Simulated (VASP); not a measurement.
# Gap, carriers and strain in PbO, part 9 of 11

Wanted: where the band edges of PbO lie, how heavy the carriers are and how strain moves the gap. The start is a cell from a database of measured crystal structures.

VASP 6.6.1, plane waves and PAW; the level of theory is named at each step.

So far, least gap on mesh and path (eV): step 3 (bands on a dense mesh, LDA) 1.24; step 5 (bands with spin-orbit coupling, LDA, spin-orbit coupling) 1.22; step 8 (bands on the mesh of the strain series, LDA) 1.24; step 10 (bands of the strained cell, strain hydrostatic -0.5 %, LDA) 1.16; step 16 (bands of the strained cell, strain along x 0.5 %, LDA) 1.27.

The database entry behind the starting cell differs from later determinations by our own check (an axis about 0.4 % long against later determinations), so it need not match the best structure at ambient conditions.

**20. Bands of the strained cell**

Level of this step: LDA; plane waves and PAW (Pb_d, O) (VASP).

The input, INCAR:

```
SYSTEM = PbO
PREC = Accurate
ENCUT = 520
EDIFF = 1E-06
NELM = 100
ISMEAR = 0
SIGMA = 0.02
LREAL = .FALSE.
ALGO = Normal
GGA = CA
NBANDS = 34
LORBIT = 11
LWAVE = .FALSE.
LCHARG = .FALSE.
KPAR = 4
ISIF = 2
```

The input, POSCAR:

```
PbO
1.0
    3.9900000000      0.0000000000      0.0000000000
    0.0000000000      4.0099500000      0.0000000000
    0.0000000000      0.0000000000      5.0100000000
Pb O
2 2
Direct
    0.0000000000      0.5000000000      0.2326274992
    0.5000000000      0.0000000000      0.7673725008
    0.0000000000      0.0000000000      0.0010434124
    0.5000000000      0.5000000000      0.9989565876
```

The input, KPOINTS:

```
Automatic mesh
0
Gamma
8 8 6
0 0 0
```

The input, KPOINTS_OPT:

```
Line mode
16
Line-mode
Reciprocal
  0.00000000   0.00000000   0.00000000 GAMMA
  0.50000000   0.00000000   0.00000000 X

  0.50000000   0.00000000   0.00000000 X
  0.50000000   0.50000000   0.00000000 S

  0.50000000   0.50000000   0.00000000 S
  0.00000000   0.50000000   0.00000000 Y

  0.00000000   0.50000000   0.00000000 Y
  0.00000000   0.00000000   0.00000000 GAMMA

  0.00000000   0.00000000   0.00000000 GAMMA
  0.00000000   0.00000000   0.50000000 Z

  0.00000000   0.00000000   0.50000000 Z
  0.50000000   0.00000000   0.50000000 U

  0.50000000   0.00000000   0.50000000 U
  0.50000000   0.50000000   0.50000000 R

  0.50000000   0.50000000   0.50000000 R
  0.00000000   0.50000000   0.50000000 T

  0.00000000   0.50000000   0.50000000 T
  0.00000000   0.00000000   0.50000000 Z

  0.00000000   0.50000000   0.00000000 Y
  0.00000000   0.50000000   0.50000000 T

  0.50000000   0.00000000   0.50000000 U
  0.50000000   0.00000000   0.00000000 X

  0.50000000   0.50000000   0.00000000 S
  0.50000000   0.50000000   0.50000000 R
```

Potentials, in the order of the species: Pb_d and O (LDA family, release 64).

Command:

```console
> mpirun -np 4 vasp_std
```

The log of the run:

```text
[... set-up lines as in an earlier step ...]
 entering main loop
       N       E                     dE             d eps       ncg     rms          rms(c)
DAV:   1     0.462827804450E+03    0.46283E+03   -0.18816E+04  6832   0.139E+03
DAV:   2     0.304013376273E+02   -0.43243E+03   -0.40287E+03  6956   0.394E+02
DAV:   3    -0.261677850032E+02   -0.56569E+02   -0.54887E+02  8000   0.155E+02
DAV:   4    -0.287330787605E+02   -0.25653E+01   -0.25560E+01  8210   0.342E+01
[...]
DAV:  12    -0.243837748264E+02    0.28824E-04   -0.14469E-04 10308   0.904E-02    0.200E-02
DAV:  13    -0.243837712381E+02    0.35883E-05   -0.37654E-05  7844   0.322E-02    0.373E-03
DAV:  14    -0.243837711251E+02    0.11293E-06   -0.13406E-06  5460   0.899E-03
   1 F= -.24383771E+02 E0= -.24383771E+02  d E =-.138252E-28
 Start KPOINTS_OPT (optional k-point list driver)
k-point batch [1-100\192]
       N       E                     dE             ncg
DAV:   1     0.221139169254E+05   -0.56449E+05     6816
DAV:   2    -0.197318546150E+05   -0.41846E+05     6928
DAV:   3    -0.250035530661E+05   -0.52717E+04     8094
DAV:   4    -0.252487880336E+05   -0.24523E+03     8238
[...]
DAV:   8    -0.252575158127E+05   -0.10290E-03     8304
DAV:   9    -0.252575158138E+05   -0.11785E-05     5706
DAV:  10    -0.252575158142E+05   -0.32671E-06     4890
k-point batch [101-192\192]
       N       E                     dE             ncg
DAV:   1     0.299651940318E+05   -0.89636E+05     6260
DAV:   2    -0.843934724858E+04   -0.38405E+05     6322
DAV:   3    -0.133546287152E+05   -0.49153E+04     7624
DAV:   4    -0.135839556733E+05   -0.22933E+03     7396
[...]
DAV:   8    -0.135920554371E+05   -0.84355E-04     7428
DAV:   9    -0.135920554383E+05   -0.11767E-05     5200
DAV:  10    -0.135920554386E+05   -0.32354E-06     4104
```

Elapsed: 2.7 min, on 4 MPI ranks of AMD EPYC 7R43, shared host; peak memory 1.7 GiB.

Parts of OUTCAR (step 20):

```text
  Total       -1.1534774     -1.1726023     -0.5042716      0.0000000      0.0000000      0.0000000
  in kB      -23.0552642    -23.4375242    -10.0791865      0.0000000      0.0000000      0.0000000
  external PRESSURE =     -18.8573250 kB  Pullay stress =       0.0000000 kB

 POSITION                                       TOTAL-FORCE (eV/Angst)
 -----------------------------------------------------------------------------------
      0.00000      2.00497      1.16546         0.000000      0.000000     -0.000998
      1.99500      0.00000      3.84454         0.000000      0.000000      0.000998
      0.00000      0.00000      0.00523         0.000000      0.000000      0.000712
      1.99500      2.00497      5.00477         0.000000      0.000000     -0.000712
 -----------------------------------------------------------------------------------
    total drift:                                0.000000      0.000000      0.000000

  FREE ENERGIE OF THE ION-ELECTRON SYSTEM (eV)
  ---------------------------------------------------
  free  energy   TOTEN  =       -24.3837711251 eV

  energy  without entropy=      -24.3837711251  energy(sigma->0) =      -24.38377113

[... 2 parts as in an earlier step ...]

[... 1 further part left out ...]
[key lines of the parts left out:]
E-fermi :   4.8623
```

The electronic bands at the labelled points (eV, zero at the valence-band top; v1 is the highest filled band, c1 the lowest empty one):

```tsv
point	v4	v3	v2	v1	c1	c2	c3	c4
Γ	-1.74	-1.74	-1.69	-0.03	2.26	5.23	5.64	5.70
0.53 of the way	-2.52	-2.19	-2.01	-0.20	3.48	3.52	5.36	5.99
X	-3.09	-3.09	-1.58	-1.58	3.34	3.34	6.39	6.39
0.47 of the way	-2.22	-2.22	-1.44	-1.44	2.66	2.66	5.44	5.44
S	-1.57	-1.57	-1.09	-1.09	1.27	1.27	5.27	5.27
0.53 of the way	-2.22	-2.22	-1.43	-1.43	2.68	2.68	5.45	5.45
Y	-3.07	-3.07	-1.59	-1.59	3.37	3.37	6.35	6.35
0.47 of the way	-2.53	-2.19	-1.98	-0.22	3.48	3.54	5.33	6.04
Γ	-1.74	-1.74	-1.69	-0.03	2.26	5.23	5.64	5.70
0.47 of the way	-1.75	-1.75	-1.71	-0.27	1.87	4.61	4.67	4.89
Z	-1.76	-1.76	-1.73	-0.83	1.70	3.98	4.04	4.15
0.53 of the way	-2.40	-2.21	-1.14	-0.83	2.30	3.03	4.68	6.59
U	-3.06	-3.06	-0.93	-0.93	3.06	3.06	6.28	6.28
0.47 of the way	-1.90	-1.90	-1.36	-1.36	3.39	3.39	4.70	4.70
R	-2.16	-2.16	-1.09	-1.09	3.53	3.53	4.67	4.67
0.53 of the way	-1.88	-1.88	-1.35	-1.35	3.39	3.39	4.69	4.69
T	-3.04	-3.04	-0.93	-0.93	3.04	3.04	6.30	6.30
0.47 of the way	-2.38	-2.20	-1.13	-0.84	2.27	3.01	4.73	6.61
Z	-1.76	-1.76	-1.73	-0.83	1.70	3.98	4.04	4.15
jump to Y	-3.07	-3.07	-1.59	-1.59	3.37	3.37	6.35	6.35
0.47 of the way	-3.06	-3.06	-1.25	-1.25	3.22	3.22	6.50	6.50
T	-3.04	-3.04	-0.93	-0.93	3.04	3.04	6.30	6.30
jump to U	-3.06	-3.06	-0.93	-0.93	3.06	3.06	6.28	6.28
0.47 of the way	-3.07	-3.07	-1.18	-1.18	3.18	3.18	6.43	6.43
X	-3.09	-3.09	-1.58	-1.58	3.34	3.34	6.39	6.39
jump to S	-1.57	-1.57	-1.09	-1.09	1.27	1.27	5.27	5.27
```

Of the projections kept (Pb, O), the largest for each band there; the rest of the weight can lie on other orbitals:

```tsv
point	v4	v3	v2	v1	c1	c2	c3	c4
Γ	O 0.90	O 0.90	O 0.93	O 0.61	Pb 0.82	Pb 0.93	Pb 0.64	Pb 0.64
X	O 0.80	O 0.80	O 0.61	O 0.61	Pb 0.58	Pb 0.58	Pb 0.56	Pb 0.56
S	Pb 0.57	Pb 0.57	O 0.97	O 0.97	Pb 0.83	Pb 0.83	Pb 0.87	Pb 0.87
Y	O 0.81	O 0.81	O 0.61	O 0.61	Pb 0.58	Pb 0.58	Pb 0.56	Pb 0.56
Γ	O 0.90	O 0.90	O 0.93	O 0.61	Pb 0.82	Pb 0.93	Pb 0.64	Pb 0.64
Z	O 0.89	O 0.89	O 0.93	O 0.79	Pb 0.92	Pb 0.91	Pb 0.92	Pb 0.88
```

Between step 8 and this run (strain along y 0.5 %) the value for the least gap on mesh and path moves from 1.24 eV to 1.27 eV.

**21. Strained cell, atoms relaxed**

INCAR: that of step 20 with these lines changed.

```diff
@@ -10,3 +10,3 @@
 GGA = CA
-NBANDS = 34
+NBANDS = 26
 LORBIT = 11
@@ -15,2 +15,5 @@
 KPAR = 4
+IBRION = 2
+NSW = 30
 ISIF = 2
+EDIFFG = -0.003
```

The input, POSCAR:

```
PbO
1.0
    3.9900000000      0.0000000000      0.0000000000
    0.0000000000      3.9900000000      0.0000000000
    0.0000000000      0.0000000000      4.9849500000
Pb O
2 2
Direct
    0.0000000000      0.5000000000      0.2333557641
    0.5000000000      0.0000000000      0.7666442359
    0.0000000000      0.0000000000      0.0000000000
    0.5000000000      0.5000000000      0.0000000000
```

KPOINTS is that of step 20.

Command:

```console
> mpirun -np 4 vasp_std
```

The log of the run:

```text
[... set-up lines as in an earlier step ...]
 entering main loop
       N       E                     dE             d eps       ncg     rms          rms(c)
DAV:   1     0.453462750217E+03    0.45346E+03   -0.20006E+04  3120   0.183E+03
DAV:   2     0.321266806229E+02   -0.42134E+03   -0.40937E+03  3262   0.462E+02
DAV:   3    -0.262305375253E+02   -0.58357E+02   -0.56773E+02  4078   0.188E+02
DAV:   4    -0.287314357391E+02   -0.25009E+01   -0.24897E+01  3676   0.404E+01
[...]
DAV:  12    -0.243902446025E+02    0.39215E-04   -0.19595E-04  4522   0.138E-01    0.382E-02
DAV:  13    -0.243902282276E+02    0.16375E-04   -0.10034E-04  4956   0.806E-02    0.535E-03
DAV:  14    -0.243902280810E+02    0.14660E-06   -0.70073E-06  3944   0.333E-02
   1 F= -.24390228E+02 E0= -.24390228E+02  d E =-.243902E+02
[...]
N       E                     dE             d eps       ncg     rms          rms(c)
DAV:   1    -0.243903035111E+02   -0.75284E-04   -0.25481E-01  3758   0.259E+00    0.367E-02
DAV:   2    -0.243906593307E+02   -0.35582E-03   -0.39743E-03  4484   0.570E-01    0.191E-02
DAV:   3    -0.243906572217E+02    0.21090E-05   -0.54765E-05  3904   0.540E-02    0.101E-02
DAV:   4    -0.243906552437E+02    0.19781E-05   -0.33785E-06  3010   0.236E-02    0.328E-03
DAV:   5    -0.243906552081E+02    0.35590E-07   -0.13600E-06  1734   0.122E-02
   2 F= -.24390655E+02 E0= -.24390655E+02  d E =-.427127E-03
 trial-energy change:   -0.000427  1 .order   -0.000425   -0.000730   -0.000121
 step:   1.1980(harm=  1.1980)  dis= 0.00503  next Energy=   -24.390665 (dE=-0.437E-03)
[...]
N       E                     dE             d eps       ncg     rms          rms(c)
DAV:   1    -0.243906579609E+02   -0.27172E-05   -0.10027E-02  3786   0.514E-01    0.649E-03
DAV:   2    -0.243906718225E+02   -0.13862E-04   -0.15136E-04  4270   0.109E-01    0.362E-03
DAV:   3    -0.243906717822E+02    0.40306E-07   -0.30138E-06  2684   0.139E-02
   3 F= -.24390672E+02 E0= -.24390672E+02  d E =-.443701E-03
[...]
reached required accuracy - stopping structural energy minimisation
```

Elapsed: 68 s, on 4 MPI ranks; peak memory 0.81 GiB.

OUTCAR, selected parts (step 21):

```text
  Total       -0.9578227     -0.9578227     -0.4181797      0.0000000      0.0000000      0.0000000
  in kB      -19.3369998    -19.3369998     -8.4424188      0.0000000      0.0000000      0.0000000
  external PRESSURE =     -15.7054728 kB  Pullay stress =       0.0000000 kB

 POSITION                                       TOTAL-FORCE (eV/Angst)
 -----------------------------------------------------------------------------------
      0.00000      1.99500      1.16829        -0.000000     -0.000000      0.000345
      1.99500      0.00000      3.81666         0.000000     -0.000000     -0.000345
      0.00000      0.00000      0.00000         0.000000     -0.000000      0.000000
      1.99500      1.99500      0.00000         0.000000      0.000000      0.000000
 -----------------------------------------------------------------------------------
    total drift:                                0.000000      0.000000      0.000000

  FREE ENERGIE OF THE ION-ELECTRON SYSTEM (eV)
  ---------------------------------------------------
  free  energy   TOTEN  =       -24.3906717822 eV

  energy  without entropy=      -24.3906717822  energy(sigma->0) =      -24.39067178

[... 2 parts as in an earlier step ...]

[... 2 further parts left out ...]
[key lines of the parts left out:]
E-fermi :   4.9112
```

**22. Bands of the strained cell**

INCAR: that of step 21 with these lines changed.

```diff
@@ -10,3 +10,3 @@
 GGA = CA
-NBANDS = 26
+NBANDS = 34
 LORBIT = 11
@@ -15,5 +15,2 @@
 KPAR = 4
-IBRION = 2
-NSW = 30
 ISIF = 2
-EDIFFG = -0.003
```

POSCAR: that of step 21 with these lines changed.

```diff
@@ -8,4 +8,4 @@
 Direct
-    0.0000000000      0.5000000000      0.2333557641
-    0.5000000000      0.0000000000      0.7666442359
+    0.0000000000      0.5000000000      0.2343638654
+    0.5000000000      0.0000000000      0.7656361346
     0.0000000000      0.0000000000      0.0000000000
```

KPOINTS is that of step 21.

The input, KPOINTS_OPT:

```
Line mode
16
Line-mode
Reciprocal
  0.00000000   0.00000000   0.00000000 GAMMA
  0.00000000   0.50000000   0.00000000 X

  0.00000000   0.50000000   0.00000000 X
  0.50000000   0.50000000   0.00000000 M

  0.50000000   0.50000000   0.00000000 M
  0.00000000   0.00000000   0.00000000 GAMMA

  0.00000000   0.00000000   0.00000000 GAMMA
  0.00000000   0.00000000   0.50000000 Z

  0.00000000   0.00000000   0.50000000 Z
  0.00000000   0.50000000   0.50000000 R

  0.00000000   0.50000000   0.50000000 R
  0.50000000   0.50000000   0.50000000 A

  0.50000000   0.50000000   0.50000000 A
  0.00000000   0.00000000   0.50000000 Z

  0.00000000   0.50000000   0.00000000 X
  0.00000000   0.50000000   0.50000000 R

  0.50000000   0.50000000   0.00000000 M
  0.50000000   0.50000000   0.50000000 A
```

Command:

```console
> mpirun -np 4 vasp_std
```

The log of the run:

```text
[... set-up lines as in an earlier step ...]
 entering main loop
       N       E                     dE             d eps       ncg     rms          rms(c)
DAV:   1     0.467378686638E+03    0.46738E+03   -0.18695E+04  4096   0.139E+03
DAV:   2     0.311674315210E+02   -0.43621E+03   -0.40656E+03  4176   0.397E+02
DAV:   3    -0.261494893638E+02   -0.57317E+02   -0.55669E+02  4814   0.156E+02
DAV:   4    -0.287220462225E+02   -0.25726E+01   -0.25635E+01  4974   0.345E+01
[...]
DAV:  12    -0.243906754635E+02    0.27518E-04   -0.14563E-04  6180   0.895E-02    0.201E-02
DAV:  13    -0.243906718759E+02    0.35877E-05   -0.37627E-05  4694   0.322E-02    0.380E-03
DAV:  14    -0.243906717550E+02    0.12083E-06   -0.14197E-06  3422   0.907E-03
   1 F= -.24390672E+02 E0= -.24390672E+02  d E =-.125318E-32
 Start KPOINTS_OPT (optional k-point list driver)
k-point batch [1-60\144]
       N       E                     dE             ncg
DAV:   1     0.136327194542E+05   -0.28325E+05     4096
DAV:   2    -0.115628169397E+05   -0.25196E+05     4152
DAV:   3    -0.147642014129E+05   -0.32014E+04     4776
DAV:   4    -0.149130221942E+05   -0.14882E+03     5058
DAV:   5    -0.149181389821E+05   -0.51168E+01     5600
DAV:   6    -0.149183314320E+05   -0.19245E+00     5448
DAV:   7    -0.149183380891E+05   -0.66571E-02     5864
DAV:   8    -0.149183381404E+05   -0.51219E-04     5016
DAV:   9    -0.149183381411E+05   -0.72877E-06     3468
[...]
k-point batch [121-144\144]
       N       E                     dE             ncg
DAV:   1     0.482329734239E+05   -0.27172E+05     1640
DAV:   2     0.383042404970E+05   -0.99287E+04     1664
DAV:   3     0.370384691325E+05   -0.12658E+04     1966
DAV:   4     0.369817927250E+05   -0.56676E+02     1992
DAV:   5     0.369798318826E+05   -0.19608E+01     2230
DAV:   6     0.369797635173E+05   -0.68365E-01     2092
DAV:   7     0.369797595472E+05   -0.39700E-02     2382
DAV:   8     0.369797595182E+05   -0.29071E-04     1922
DAV:   9     0.369797595178E+05   -0.32735E-06     1326
```

It took 2.2 min on 4 MPI ranks; peak memory 1.2 GiB; 8.7 min of CPU time.

From OUTCAR (step 22):

```text
  Total       -0.9560054     -0.9560054     -0.4181597      0.0000000      0.0000000      0.0000000
  in kB      -19.3003119    -19.3003119     -8.4420162      0.0000000      0.0000000      0.0000000
  external PRESSURE =     -15.6808800 kB  Pullay stress =       0.0000000 kB

 POSITION                                       TOTAL-FORCE (eV/Angst)
 -----------------------------------------------------------------------------------
      0.00000      1.99500      1.16829        -0.000000      0.000000      0.003940
      1.99500      0.00000      3.81666         0.000000      0.000000     -0.003940
      0.00000      0.00000      0.00000        -0.000000      0.000000      0.000000
      1.99500      1.99500      0.00000        -0.000000     -0.000000      0.000000
 -----------------------------------------------------------------------------------
    total drift:                                0.000000      0.000000     -0.000000

  FREE ENERGIE OF THE ION-ELECTRON SYSTEM (eV)
  ---------------------------------------------------
  free  energy   TOTEN  =       -24.3906717550 eV

  energy  without entropy=      -24.3906717550  energy(sigma->0) =      -24.39067176

[... 2 parts as in an earlier step ...]

[... 1 further part left out ...]
[key lines of the parts left out:]
E-fermi :   4.9842
```

Electronic bands along the path, in eV, zero at the valence-band top; v1 is the highest filled band, c1 the lowest empty one:

```tsv
point	v4	v3	v2	v1	c1	c2	c3	c4
Γ	-1.75	-1.75	-1.72	-0.03	2.29	5.30	5.65	5.65
0.53 of the way	-2.56	-2.21	-2.02	-0.22	3.46	3.57	5.39	6.00
X	-3.10	-3.10	-1.62	-1.62	3.37	3.37	6.44	6.44
0.47 of the way	-2.26	-2.26	-1.46	-1.46	2.66	2.66	5.45	5.45
M	-1.59	-1.59	-1.10	-1.10	1.22	1.22	5.26	5.26
0.47 of the way	-2.84	-2.79	-1.30	-0.52	2.95	3.29	4.77	5.13
Γ	-1.75	-1.75	-1.72	-0.03	2.29	5.30	5.65	5.65
0.47 of the way	-1.76	-1.76	-1.73	-0.28	1.90	4.61	4.61	4.93
Z	-1.77	-1.77	-1.76	-0.86	1.73	3.97	3.97	4.15
0.47 of the way	-2.28	-2.12	-1.19	-0.86	2.29	2.83	4.51	6.37
R	-3.07	-3.07	-0.95	-0.95	3.06	3.06	6.28	6.28
0.47 of the way	-1.90	-1.90	-1.38	-1.38	3.40	3.40	4.68	4.68
A	-2.20	-2.20	-1.10	-1.10	3.50	3.50	4.71	4.71
0.47 of the way	-2.72	-1.62	-1.30	-1.05	2.49	3.71	3.88	6.11
Z	-1.77	-1.77	-1.76	-0.86	1.73	3.97	3.97	4.15
jump to X	-3.10	-3.10	-1.62	-1.62	3.37	3.37	6.44	6.44
0.47 of the way	-3.09	-3.09	-1.28	-1.28	3.23	3.23	6.48	6.48
R	-3.07	-3.07	-0.95	-0.95	3.06	3.06	6.28	6.28
jump to M	-1.59	-1.59	-1.10	-1.10	1.22	1.22	5.26	5.26
0.53 of the way	-1.94	-1.94	-1.10	-1.10	2.15	2.15	5.51	5.51
A	-2.20	-2.20	-1.10	-1.10	3.50	3.50	4.71	4.71
```

Of the projections kept (Pb, O), the largest for each band there; the rest of the weight can lie on other orbitals:

```tsv
point	v4	v3	v2	v1	c1	c2	c3	c4
Γ	O 0.90	O 0.90	O 0.93	O 0.61	Pb 0.82	Pb 0.93	Pb 0.64	Pb 0.64
X	O 0.80	O 0.80	O 0.60	O 0.60	Pb 0.58	Pb 0.58	Pb 0.56	Pb 0.56
M	Pb 0.57	Pb 0.57	O 0.97	O 0.97	Pb 0.83	Pb 0.83	Pb 0.87	Pb 0.87
Γ	O 0.90	O 0.90	O 0.93	O 0.61	Pb 0.82	Pb 0.93	Pb 0.64	Pb 0.64
Z	O 0.89	O 0.89	O 0.92	O 0.79	Pb 0.92	Pb 0.92	Pb 0.92	Pb 0.88
R	O 0.81	O 0.81	O 0.69	O 0.69	O 0.60	O 0.60	Pb 0.83	Pb 0.83
```

Between step 8 and this run (strain along z -0.5 %) the value for the least gap on mesh and path moves from 1.24 eV to 1.22 eV.

(Part 9 of 11 ends here.)

[Lines on the potential files, build, host, timing and source positions are cut from VASP's logs without a mark.]

[Logs are printed without paths, hosts, clocks, repeated set-up lines and the standing remarks that a program may print on its own settings, such as how far it seeks lower states.]

[Hosts, paths, dates, database ids (printed as entryN), source tags and the programs' standing remarks are cut or masked in the printed files.]

[In band tables of VASP the shares of atoms and orbitals are scaled to a sum of 1 inside the atoms' spheres.]
